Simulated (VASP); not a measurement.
# BaSrHN (R3m) in VASP: single point with PBE

Aim: the single point of BaSrHN with PBE.

Everything below comes from runs of VASP 6.6.1. Logs are shortened: lines on timing, memory, paths and dates and some standing lists are left out, and cuts for length are marked.

## Step 1: The crystal as given

Symmetry: R3m, No. 160, trigonal system. The conventional cell has a = 3.902 Å, b = 3.902 Å, c = 20.048 Å, α = 90.00°, β = 90.00°, γ = 120.00°. Ba (site symmetry 3m) is surrounded by 3 N at 2.69 Å. Sr (site symmetry 3m) is surrounded by 3 N at 2.66 Å and 3 H at 2.78 Å. N (site symmetry 3m) is surrounded by 3 Sr at 2.66 Å and 3 Ba at 2.69 Å. H (site symmetry 3m) has 3 Sr at 2.78 Å and 3 Ba at 3.13 Å as nearest neighbours.

The cell comes from a database or a generator and needn't be the stable form of this composition.

## Step 2: Single point, PBE

INCAR

```
PREC = Accurate
ENCUT = 520
EDIFF = 1E-6
ISMEAR = 0
SIGMA = 0.01
LREAL = F
LASPH = T
NELM = 80
ALGO = Normal
ISIF = 2
LWAVE = F
LCHARG = F
GGA = PE
NBANDS = 21
```

KPOINTS

```
regular mesh
0
Gamma
  7 7 7
```

POSCAR

```
BaSrHN
1.0
    1.9507631461      1.1262736292      6.6825953899
   -1.9507631461      1.1262736292      6.6825953899
    0.0000000000     -2.2525472533      6.6825953907
Ba Sr N H
1 1 1 1
Direct
    0.2355979546      0.2355979546      0.2355979546
    0.7585104654      0.7585104654      0.7585104654
    0.4955114513      0.4955114513      0.4955114513
    0.0103801287      0.0103801287      0.0103801287
```

Potentials or basis: VASP PAW PBE potentials, release 64 (Ba_sv, Sr_sv, N, H).

On the command line:

```bash
cat potpaw_PBE.64/Ba_sv/POTCAR potpaw_PBE.64/Sr_sv/POTCAR potpaw_PBE.64/N/POTCAR potpaw_PBE.64/H/POTCAR > POTCAR
mpirun -np 1 vasp_std > vasp.out
```

OUTCAR:

```text
PREC = Accurate
   ENCUT = 520
   EDIFF = 1E-6
   ISMEAR = 0
   LREAL = F
   LASPH = T
   NELM = 80
   ISIF = 2
   GGA = PE

 ion  position               nearest neighbor table
   1  0.236  0.236  0.236-   3 2.69   3 2.69   3 2.69   2 3.66   2 3.66   2 3.66   2 4.42   2 4.42
                             2 4.42
   2  0.759  0.759  0.759-   3 2.66   3 2.66   3 2.66   4 2.78   4 2.78   4 2.78   1 3.66   1 3.66
                             1 3.66   1 4.42   1 4.42   1 4.42
   3  0.496  0.496  0.496-   2 2.66   2 2.66   2 2.66   1 2.69   1 2.69   1 2.69
   4  0.010  0.010  0.010-   2 2.78   2 2.78   2 2.78

  LATTYP: Found a trigonal (rhomboedric) cell.
 ALAT       =     7.0520245522
 COS(alpha) =     0.8469577123

  Lattice vectors:

 A1 = (   1.9507631461,   1.1262736292,   6.6825953899)
 A2 = (  -1.9507631461,   1.1262736292,   6.6825953899)
 A3 = (   0.0000000000,  -2.2525472533,   6.6825953907)

Analysis of symmetry for initial positions (statically):
=====================================================================
 Subroutine PRICEL returns:
 Original cell was already a primitive cell.

 Routine SETGRP: Setting up the symmetry group for a
 trigonal (rhombohedral) supercell.

 Subroutine GETGRP returns: Found  6 space group operations
 (whereof  6 operations were pure point group operations)
 out of a pool of 12 trial point group operations.

The static configuration has the point symmetry C_3v.

Analysis of symmetry for dynamics (positions and initial velocities):
=====================================================================
 Subroutine PRICEL returns:
 Original cell was already a primitive cell.

 Routine SETGRP: Setting up the symmetry group for a
 trigonal (rhombohedral) supercell.

 Subroutine GETGRP returns: Found  6 space group operations
 (whereof  6 operations were pure point group operations)
 out of a pool of 12 trial point group operations.

The dynamic configuration has the point symmetry C_3v.

 Subroutine INISYM returns: Found  6 space group operations
 (whereof  6 operations are pure point group operations),
 and found     1 'primitive' translations

----------------------------------------------------------------------------------------

                                     Primitive cell

  volume of cell :      88.0937

  direct lattice vectors                    reciprocal lattice vectors
     1.950763146  1.126273629  6.682595390     0.256309948  0.147980617  0.049880819
    -1.950763146  1.126273629  6.682595390    -0.256309948  0.147980617  0.049880819
     0.000000000 -2.252547253  6.682595391     0.000000000 -0.295961235  0.049880819

  length of vectors
     7.052024552  7.052024552  7.052024552     0.300135217  0.300135217  0.300135217

  position of ions in fractional coordinates (direct lattice)
     0.235597955  0.235597955  0.235597955
     0.758510465  0.758510465  0.758510465
     0.495511451  0.495511451  0.495511451
     0.010380129  0.010380129  0.010380129

  ion indices of the primitive-cell ions
   primitive index   ion index
                 1           1
                 2           2
                 3           3
                 4           4

----------------------------------------------------------------------------------------

 KPOINTS: regular mesh

Automatic generation of k-mesh.
 Grid dimensions read from file:
 generate k-points for:    7    7    7

 Generating k-lattice:

  Cartesian coordinates                     Fractional coordinates (reciprocal lattice)
     0.036615707  0.021140088  0.007125831     0.142857143  0.000000000  0.000000000
    -0.036615707  0.021140088  0.007125831     0.000000000  0.142857143  0.000000000
     0.000000000 -0.042280176  0.007125831     0.000000000  0.000000000  0.142857143

  Length of vectors
     0.042876460  0.042876460  0.042876460

  Shift w.r.t. Gamma in fractional coordinates (k-lattice)
     0.000000000  0.000000000  0.000000000

 Subroutine IBZKPT returns following result:
 ===========================================

 Found     44 irreducible k-points:

 Following reciprocal coordinates:
            Coordinates               Weight
  0.000000  0.000000  0.000000      1.000000
  0.142857  0.000000  0.000000      6.000000
  0.285714  0.000000  0.000000      6.000000
  0.428571 -0.000000  0.000000      6.000000
  0.142857  0.142857  0.000000      6.000000
  0.285714  0.142857  0.000000     12.000000
[... 16 lines left out ...]
  0.285714  0.285714  0.142857      6.000000
  0.428571  0.285714  0.142857     12.000000
 [... further k-points ...]
   k-points           NKPTS =     44   k-points in BZ     NKDIM =     44   number of bands    NBANDS=     21
   number of dos      NEDOS =    301   number of ions     NIONS =      4
   total plane-waves  NPLWV = 157464
   dimension x,y,z NGX =    54 NGY =   54 NGZ =   54
   dimension x,y,z NGXF=   108 NGYF=  108 NGZF=  108
   ions per type =               1   1   1   1
   NGX,Y,Z   is equivalent  to a cutoff of  12.73, 12.73, 12.73 a.u.
   NGXF,Y,Z  is equivalent  to a cutoff of  25.46, 25.46, 25.46 a.u.
 SYSTEM =  unknown system
   PREC   = accura    normal or accurate (medium, high low for compatibility)
   ISTART =      0    job   : 0-new  1-cont  2-samecut
   ICHARG =      2    charge: 1-file 2-atom 10-const
   ISPIN  =      1    spin polarized calculation?
   LNONCOLLINEAR =      F non collinear calculations
   LSORBIT =      F    spin-orbit coupling
   LASPH  =      T    aspherical Exc in radial PAW
   ENCUT  =  520.0 eV  38.22 Ry    6.18 a.u.  13.11 13.11 13.11*2*pi/ulx,y,z
   NELM   =     80;   NELMIN=  2; NELMDL= -5     # of ELM steps
   EDIFF  = 0.1E-05   stopping-criterion for ELM
   LREAL  =      F    real-space projection
   EDIFFG = 0.1E-04   stopping-criterion for IOM
   NSW    =      0    number of steps for IOM
   IBRION =     -1    ionic relax: 0-MD 1-quasi-New 2-CG
   NFREE  =      0    steps in history (QN), initial steepest desc. (CG)
   ISIF   =      2    stress and relaxation
   ISYM   =      2    0-nonsym 1-usesym 2-fastsym
   POTIM  = 0.5000    time-step for ionic-motion
   TEBEG  =    0.0;   TEEND  =   0.0 temperature during run
   PSTRESS=    0.0 pullay stress
   NELECT =      26.0000    total number of electrons
   NUPDOWN=      -1.0000    fix difference up-down
   EMIN   =  10.00;   EMAX   =-10.00  energy-range for DOS
   EFERMI =   0.00;   METHOD = LEGACY
   ISMEAR =     0;   SIGMA  =   0.01  broadening in eV -4-tet -1-fermi 0-gaus
   EFERMI_NEDOS =   21; number of points for ismear=-14 and -15
   IALGO  =     38    algorithm
   IMIX   =      4    mixing-type and parameters
     AMIX     =   0.40;   BMIX     =  1.00
     AMIX_MAG =   1.60;   BMIX_MAG =  1.00
  volume/ion in A,a.u.               =      22.02       148.62
  Fermi-wavevector in a.u.,A,eV,Ry     =   1.089978  2.059759 16.164424  1.188052
  Thomas-Fermi vector in A             =   2.226193
   LORBIT       =      0    0 simple, 1 ext, 2 COOP (PROOUT), +10 PAW based schemes
   GGA     = PE    functional components
   LHFCALC =     F    Hartree Fock is set to
   AEXX    =    0.0000 exact exchange contribution
   IVDW    =     0    specifies the selected vdW correction
   LEPSILON=     F    determine dielectric tensor
   LRPA    =     F    only Hartree local field effects (RPA)
 non-spin polarized calculation
 Gauss-broadening in eV      SIGMA  =   0.01
  energy-cutoff  :      520.00
  volume of cell :       88.09
 maximum number of plane-waves:      2389
 NGX is ok and might be reduce to    54
   NGX = 27   NGY = 27   NGZ = 27

 number of electron      25.9999999 magnetization

 Free energy of the ion-electron system (eV)
  ---------------------------------------------------
  ext. energy  EPLUGINS =         0.00000000
  ---------------------------------------------------
  free energy    TOTEN  =       -17.39673607 eV

  energy without entropy =      -17.39673607  energy(sigma->0) =      -17.39673607

 E-fermi :   1.8279     XC(G=0):  -8.8609

 val. band max:        1.7772374238   @ k =  -0.2857   0.4286   0.1429
 cond. band min:       3.5028887849   @ k =   0.4286   0.4286   0.0000
 fundamental gap:      1.7256513612
 Fermi energy:         1.8278500150

 k-point     1 :       0.0000    0.0000    0.0000
  band No.  band energies     occupation
      1     -32.1716      2.00000
      2     -24.8351      2.00000
      3     -14.4644      2.00000
      4     -14.0261      2.00000
      5     -14.0261      2.00000
      6     -10.7362      2.00000
[... 13 lines left out ...]
     20       7.8168      0.00000
     21       8.0975      0.00000

 k-point     2 :       0.1429    0.0000    0.0000
  band No.  band energies     occupation
      1     -32.1650      2.00000
      2     -24.8060      2.00000
      3     -14.4395      2.00000
      4     -14.1204      2.00000
      5     -14.0446      2.00000
      6     -10.7091      2.00000
[... 13 lines left out ...]
     20       7.7365      0.00000
     21       8.4754      0.00000

 k-point     3 :       0.2857    0.0000    0.0000
  band No.  band energies     occupation
      1     -32.1502      2.00000
      2     -24.7396      2.00000
      3     -14.4080      2.00000
      4     -14.2964      2.00000
      5     -14.0858      2.00000
      6     -10.8608      2.00000
[... 13 lines left out ...]
     20       8.5062      0.00000
     21       8.5823      0.00000
[... 457 lines left out ...]
 k-point    23 :       0.2857    0.2857    0.1429
  band No.  band energies     occupation
      1     -32.1650      2.00000
      2     -24.8063      2.00000
      3     -14.4304      2.00000
      4     -14.1216      2.00000
      5     -14.0448      2.00000
      6     -10.7396      2.00000
[... 13 lines left out ...]
     20       7.1913      0.00000
     21       8.6048      0.00000

 k-point    24 :       0.4286    0.2857    0.1429
  band No.  band energies     occupation
      1     -32.1543      2.00000
      2     -24.7584      2.00000
      3     -14.4006      2.00000
      4     -14.2488      2.00000
      5     -14.0890      2.00000
      6     -10.7650      2.00000
[... 13 lines left out ...]
     20       8.0765      0.00000
     21       8.8133      0.00000

 [... further k-points ...]
[... 5 lines left out ...]
  --------------------------------------------------------------------------------------
  -------------------------------------------------------------------------------------
  Total        0.4468601      0.4468601      0.4432834      0.0000000      0.0000000      0.0000000
  in kB        8.1271311      8.1271311      8.0620821      0.0000000      0.0000000      0.0000000
  external PRESSURE =       8.1054481 kB  Pullay stress =       0.0000000 kB

 VOLUME and BASIS-vectors are now :
 -----------------------------------------------------------------------------
  energy-cutoff  :      520.00
  volume of cell :       88.09
      direct lattice vectors                 reciprocal lattice vectors
     1.950763146  1.126273629  6.682595390     0.256309948  0.147980617  0.049880819
    -1.950763146  1.126273629  6.682595390    -0.256309948  0.147980617  0.049880819
     0.000000000 -2.252547253  6.682595391     0.000000000 -0.295961235  0.049880819

 POSITION                                       TOTAL-FORCE (eV/Angst)
 -----------------------------------------------------------------------------------
      0.00000      0.00000      4.72322         0.000000      0.000000      0.187318
      0.00000      0.00000     15.20646         0.000000     -0.000000     -0.060641
      0.00000      0.00000      9.93391         0.000000     -0.000000     -0.144922
      0.00000      0.00000      0.20810         0.000000      0.000000      0.018245
 -----------------------------------------------------------------------------------
    total drift:                               -0.000000      0.000000     -0.000378

  FREE ENERGIE OF THE ION-ELECTRON SYSTEM (eV)
  ---------------------------------------------------
  free  energy   TOTEN  =       -17.3967360720 eV

  energy  without entropy=      -17.3967360720  energy(sigma->0) =      -17.39673607
```

It took 2.5 min on 1 thread of Intel Xeon 6975P-C (Granite Rapids), shared host; peak memory 0.44 GiB.

Results:

* Free energy: -17.3967 eV
* Pressure: 0.8 GPa
* Largest force: 0.187 eV/Å
* Band gap on the k mesh: 1.73 eV, indirect (least direct gap 1.82 eV)

Forces on the atoms (eV/Å):
```
Ba   0.000  0.000  0.187
Sr   0.000  0.000 -0.061
N    0.000  0.000 -0.145
H    0.000  0.000  0.018
```

Caveat: spin-orbit coupling is left out, which moves the levels of the heavy elements; an odd mesh through Γ misses points on the zone boundary, where band edges often lie.
